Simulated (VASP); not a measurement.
# ZnSnSb2 (I-42d) in VASP: relaxation of cell and atoms with PBEsol

Aim: the relaxation of cell and atoms of ZnSnSb2 with PBEsol.

All numbers are computed with VASP 6.6.1; they aren't measurements. Logs are shortened: lines on timing, memory, paths and dates and some standing lists are left out, and cuts for length are marked.

### Step 1. The cell of the first run

It takes space group I-42d (No. 122, tetragonal). Conventional cell: a = 6.312 Å, b = 6.312 Å, c = 12.686 Å, α = 90.00°, β = 90.00°, γ = 90.00°. Within 3.5 Å of Zn (site symmetry -4) lie 4 Sb at 2.65 Å. Sn (site symmetry -4) has 4 Sb at 2.83 Å within 3.7 Å. Within 3.5 Å of Sb (site symmetry 2) lie 2 Zn at 2.65 Å and 2 Sn at 2.83 Å.

### Step 2. Relaxation of cell and atoms, PBEsol

INCAR reads:

```
SYSTEM = ZnSnSb2
ALGO     = Normal         ! electronic algorithm
EDIFF    = 1E-6           ! SCF threshold, eV
EDIFFG   = -0.01          ! ionic threshold
ENCUT    = 600            ! plane-wave cutoff, eV
GGA      = PS             ! functional
IBRION   = 2              ! ionic algorithm
ISIF     = 3              ! what is computed and relaxed
ISMEAR   = 0              ! smearing method
KPAR     = 4            
LASPH    = .True.         ! aspherical terms in the spheres
LCHARG   = .False.        ! write CHGCAR
LREAL    = .False.        ! projectors in reciprocal space
LWAVE    = .False.        ! write WAVECAR
NELM     = 80             ! most SCF steps
NSW      = 100            ! ionic steps
PREC     = Accurate       ! precision mode
SIGMA    = 0.1            ! smearing width, eV
```

KPOINTS reads:

```
k-points
0
Gamma
  8 8 8
  0 0 0
```

POSCAR reads:

```
ZnSnSb2
1.0
   -3.1561785708      3.1561785708      6.3430764021
    3.1561785708     -3.1561785708      6.3430764021
    3.1561785708      3.1561785708     -6.3430764021
Zn Sn Sb
2 2 4
Direct
    0.0000000000      0.0000000000      0.0000000000
    0.7500000000      0.2500000000      0.5000000000
    0.5000000000      0.5000000000      0.0000000000
    0.2500000000      0.7500000000      0.5000000000
    0.6508197500      0.6250000000      0.5258197500
    0.3750000000      0.9008197500      0.0258197500
    0.8750000000      0.3491802500      0.9741802500
    0.0991802500      0.1250000000      0.4741802500
```

Potentials or basis: VASP PAW PBE potentials, release 64 (Zn, Sn_d, Sb).

Started as:

```sh
$ cat potpaw_PBE.64/Zn/POTCAR potpaw_PBE.64/Sn_d/POTCAR potpaw_PBE.64/Sb/POTCAR > POTCAR
$ mpirun -np 4 vasp_std > vasp.out
```

OUTCAR:

```text
SYSTEM = ZnSnSb2
   EDIFF = 1E-6
   EDIFFG = -0.01
   ENCUT = 600
   GGA = PS
   IBRION = 2
   ISIF = 3
   ISMEAR = 0
   LASPH = .True.
   LREAL = .False.
   NELM = 80
   NSW = 100
   PREC = Accurate

 ion  position               nearest neighbor table
   1  0.000  0.000  0.000-   8 2.65   7 2.65   6 2.65   5 2.65
   2  0.750  0.250  0.500-   7 2.65   5 2.65   8 2.65   6 2.65
   3  0.500  0.500  0.000-   8 2.83   6 2.83   7 2.83   5 2.83
   4  0.250  0.750  0.500-   7 2.83   5 2.83   8 2.83   6 2.83
   5  0.651  0.625  0.526-   2 2.65   1 2.65   4 2.83   3 2.83
   6  0.375  0.901  0.026-   1 2.65   2 2.65   3 2.83   4 2.83
   7  0.875  0.349  0.974-   2 2.65   1 2.65   4 2.83   3 2.83
   8  0.099  0.125  0.474-   1 2.65   2 2.65   3 2.83   4 2.83

  LATTYP: Found a body centered tetragonal cell.
 ALAT       =     6.3123571416
 C/A-ratio  =     2.0097330553

  Lattice vectors:

 A1 = (  -3.1561785708,   3.1561785708,   6.3430764021)
 A2 = (   3.1561785708,  -3.1561785708,   6.3430764021)
 A3 = (   3.1561785708,   3.1561785708,  -6.3430764021)

Analysis of symmetry for initial positions (statically):
=====================================================================
 Subroutine PRICEL returns:
 Original cell was already a primitive cell.

 Routine SETGRP: Setting up the symmetry group for a
 body centered tetragonal supercell.

 Subroutine GETGRP returns: Found  8 space group operations
 (whereof  4 operations were pure point group operations)
 out of a pool of 16 trial point group operations.

The static configuration has the point symmetry S_4 .
 The point group associated with its full space group is D_2d.

Analysis of symmetry for dynamics (positions and initial velocities):
=====================================================================
 Subroutine PRICEL returns:
 Original cell was already a primitive cell.

 Routine SETGRP: Setting up the symmetry group for a
 body centered tetragonal supercell.

 Subroutine GETGRP returns: Found  8 space group operations
 (whereof  4 operations were pure point group operations)
 out of a pool of 16 trial point group operations.

The dynamic configuration has the point symmetry S_4 .
 The point group associated with its full space group is D_2d.

 Subroutine INISYM returns: Found  8 space group operations
 (whereof  4 operations are pure point group operations),
 and found     1 'primitive' translations

----------------------------------------------------------------------------------------

                                     Primitive cell

[... 114 lines left out ...]
   NUPDOWN=      -1.0000    fix difference up-down
   EMIN   =  10.00;   EMAX   =-10.00  energy-range for DOS
   EFERMI =   0.00;   METHOD = LEGACY
   ISMEAR =     0;   SIGMA  =   0.10  broadening in eV -4-tet -1-fermi 0-gaus
   EFERMI_NEDOS =   21; number of points for ismear=-14 and -15
   IALGO  =     38    algorithm
   IMIX   =      4    mixing-type and parameters
     AMIX     =   0.40;   BMIX     =  1.00
     AMIX_MAG =   1.60;   BMIX_MAG =  1.00
  volume/ion in A,a.u.               =      31.59       213.20
  Fermi-wavevector in a.u.,A,eV,Ry     =   1.077188  2.035589 15.787288  1.160333
  Thomas-Fermi vector in A             =   2.213092
   LORBIT       =      0    0 simple, 1 ext, 2 COOP (PROOUT), +10 PAW based schemes
   GGA     = PS    functional components
   LHFCALC =     F    Hartree Fock is set to
   AEXX    =    0.0000 exact exchange contribution
   IVDW    =     0    specifies the selected vdW correction
   LEPSILON=     F    determine dielectric tensor
   LRPA    =     F    only Hartree local field effects (RPA)
 conjugate gradient relaxation of ions
 non-spin polarized calculation
 Gauss-broadening in eV      SIGMA  =   0.10
  energy-cutoff  :      600.00
  volume of cell :      252.75
 maximum number of plane-waves:      8489
 NGX is ok and might be reduce to    64
   NGX = 31   NGY = 31   NGZ = 31

--------------------------------------- Ionic step        1  -------------------------------------------

 number of electron      72.0000001 magnetization

 Free energy of the ion-electron system (eV)
  ---------------------------------------------------
  ext. energy  EPLUGINS =         0.00000000
  ---------------------------------------------------
  free energy    TOTEN  =       -30.01484728 eV

  energy without entropy =      -30.01411517  energy(sigma->0) =      -30.01448122

------------------------ aborting loop because EDIFF is reached ----------------------------------------

  FORCE on cell =-STRESS in cart. coord.  units (eV):
  Direction    XX          YY          ZZ          XY          YZ          ZX
  --------------------------------------------------------------------------------------
  -------------------------------------------------------------------------------------
  Total       -1.0922515     -1.0922515     -1.1687501      0.0000000     -0.0000000      0.0000000
  in kB       -6.9238899     -6.9238899     -7.4088222      0.0000000     -0.0000000      0.0000000
  external PRESSURE =      -7.0855340 kB  Pullay stress =       0.0000000 kB
[... 155 lines left out ...]
--------------------------------------- Ionic step        5  -------------------------------------------

 number of electron      71.9999993 magnetization

 Free energy of the ion-electron system (eV)
  ---------------------------------------------------
  ext. energy  EPLUGINS =         0.00000000
  ---------------------------------------------------
  free energy    TOTEN  =       -30.02631405 eV

  energy without entropy =      -30.02559180  energy(sigma->0) =      -30.02595292

 E-fermi :   4.7394     XC(G=0):  -9.0767

 val. band max:        4.7064331315   @ k =   0.0000   0.0000   0.0000
 cond. band min:       4.8341872527   @ k =   0.5000   0.5000  -0.0000
 fundamental gap:      0.1277541212
 Fermi energy:         4.7393691990

 k-point     1 :       0.0000    0.0000    0.0000
  band No.  band energies     occupation
      1     -17.0179      2.00000
      2     -17.0152      2.00000
      3     -17.0152      2.00000
      4     -17.0097      2.00000
      5     -17.0037      2.00000
      6     -17.0037      2.00000
[... 1093 lines left out ...]
     42       7.6283      0.00000
     43       7.7501      0.00000

 [... further k-points ...]

------------------------ aborting loop because EDIFF is reached ----------------------------------------

  FORCE on cell =-STRESS in cart. coord.  units (eV):
  Direction    XX          YY          ZZ          XY          YZ          ZX
  --------------------------------------------------------------------------------------
  -------------------------------------------------------------------------------------
  Total       -0.0094801     -0.0094801      0.0580973      0.0000000     -0.0000000      0.0000000
  in kB       -0.0610992     -0.0610992      0.3744379      0.0000000     -0.0000000      0.0000000
  external PRESSURE =       0.0840798 kB  Pullay stress =       0.0000000 kB
[... 23 lines left out ...]
  FREE ENERGIE OF THE ION-ELECTRON SYSTEM (eV)
  ---------------------------------------------------
  free  energy   TOTEN  =       -30.0263140501 eV

  energy  without entropy=      -30.0255917997  energy(sigma->0) =      -30.02595292

 reached required accuracy - stopping structural energy minimisation
```

CONTCAR:

```text
ZnSnSb2
   1.00000000000000
    -3.1401318792325079    3.1401318792325079    6.3027685400614457
     3.1401318792325079   -3.1401318792325079    6.3027685400614457
     3.1401318792325079    3.1401318792325079   -6.3027685400614457
  Zn              Sn              Sb
     2     2     4
Direct
     0.0000000000000000    0.0000000000000000    0.0000000000000000
     0.7500000000000000    0.2500000000000000    0.5000000000000000
     0.5000000000000000    0.5000000000000000    0.0000000000000000
     0.2500000000000000    0.7500000000000000    0.5000000000000000
     0.6529704251160328    0.6250000000000000    0.5279704251160328
     0.3750000000000000    0.9029704251160328    0.0279704251160328
     0.8750000000000000    0.3470295748839672    0.9720295748839672
     0.0970295748839672    0.1250000000000000    0.4720295748839672

  0.00000000E+00  0.00000000E+00  0.00000000E+00
  0.00000000E+00  0.00000000E+00  0.00000000E+00
  0.00000000E+00  0.00000000E+00  0.00000000E+00
  0.00000000E+00  0.00000000E+00  0.00000000E+00
  0.00000000E+00  0.00000000E+00  0.00000000E+00
  0.00000000E+00  0.00000000E+00  0.00000000E+00
  0.00000000E+00  0.00000000E+00  0.00000000E+00
  0.00000000E+00  0.00000000E+00  0.00000000E+00
```

Run time: 20 min. Hardware: 4 MPI ranks of Intel Xeon 6975P-C (Granite Rapids), shared host; peak memory 1.1 GiB.

What came out:

| Quantity | Value |
| --- | --- |
| Free energy | -30.0263 eV |
| Relaxed volume | 31.07 Å³/atom |
| Relaxed cell | a = 7.710 Å, b = 7.710 Å, c = 7.710 Å, α = 131.93°, β = 131.93°, γ = 70.34° |
| Space group after relaxing (to 0.1 Å) | I-42d (No. 122) |
| Energy gained by relaxing | 1.4 meV/atom |
| Ionic steps | 5 |
| Pressure after relaxing | 0.0 GPa |
| Band gap on the k mesh | zero (filled and empty bands touch) |

The path:
```
step  energy change (eV)  largest force (eV/Å)  pressure (GPa)  volume (Å³)
   1              0.0000                0.0783           -0.71       252.75
   2             -0.0092                0.0827            0.22       247.67
   3             -0.0097                0.0820            0.04       248.62
   4             -0.0108                0.0510            0.03       248.61
   5             -0.0115                0.0015            0.01       248.59
```

Final structure:
```
Zn Sn Sb
1.0
    -3.14013    3.14013    6.30277
     3.14013   -3.14013    6.30277
     3.14013    3.14013   -6.30277
Zn Sn Sb
2 2 4
Cartesian
  0.0000 0.0000 0.0000
  0.0000 3.1401 3.1514
  0.0000 0.0000 6.3028
  3.1401 0.0000 3.1514
  1.5701 1.7457 4.7271
  1.7457 -1.5701 7.8785
  1.3944 4.7102 1.5757
  1.5701 1.3944 -1.5757
```

Levels at points of the mesh, in eV from the Fermi level:
| k point | band 34 | band 35 | band 36 | band 37 | band 38 | band 39 |
| --- | --- | --- | --- | --- | --- | --- |
| (0.00, 0.00, 0.00) | -0.22 | -0.04 | -0.03 | -0.03 | 0.60 | 0.89 |
| (0.50, 0.00, 0.00) | -1.96 | -1.53 | -1.12 | 1.62 | 1.70 | 1.93 |
| (0.50, 0.50, 0.00) | -1.17 | -0.92 | -0.92 | 0.09 | 0.09 | 1.82 |
| (0.50, 0.50, 0.50) | -1.79 | -1.44 | -1.44 | 0.38 | 0.38 | 0.92 |

Caveat: the PAW data sets were made with another functional, which shifts forces and pressure a little; spin-orbit coupling is left out, which moves the levels of the heavy elements.
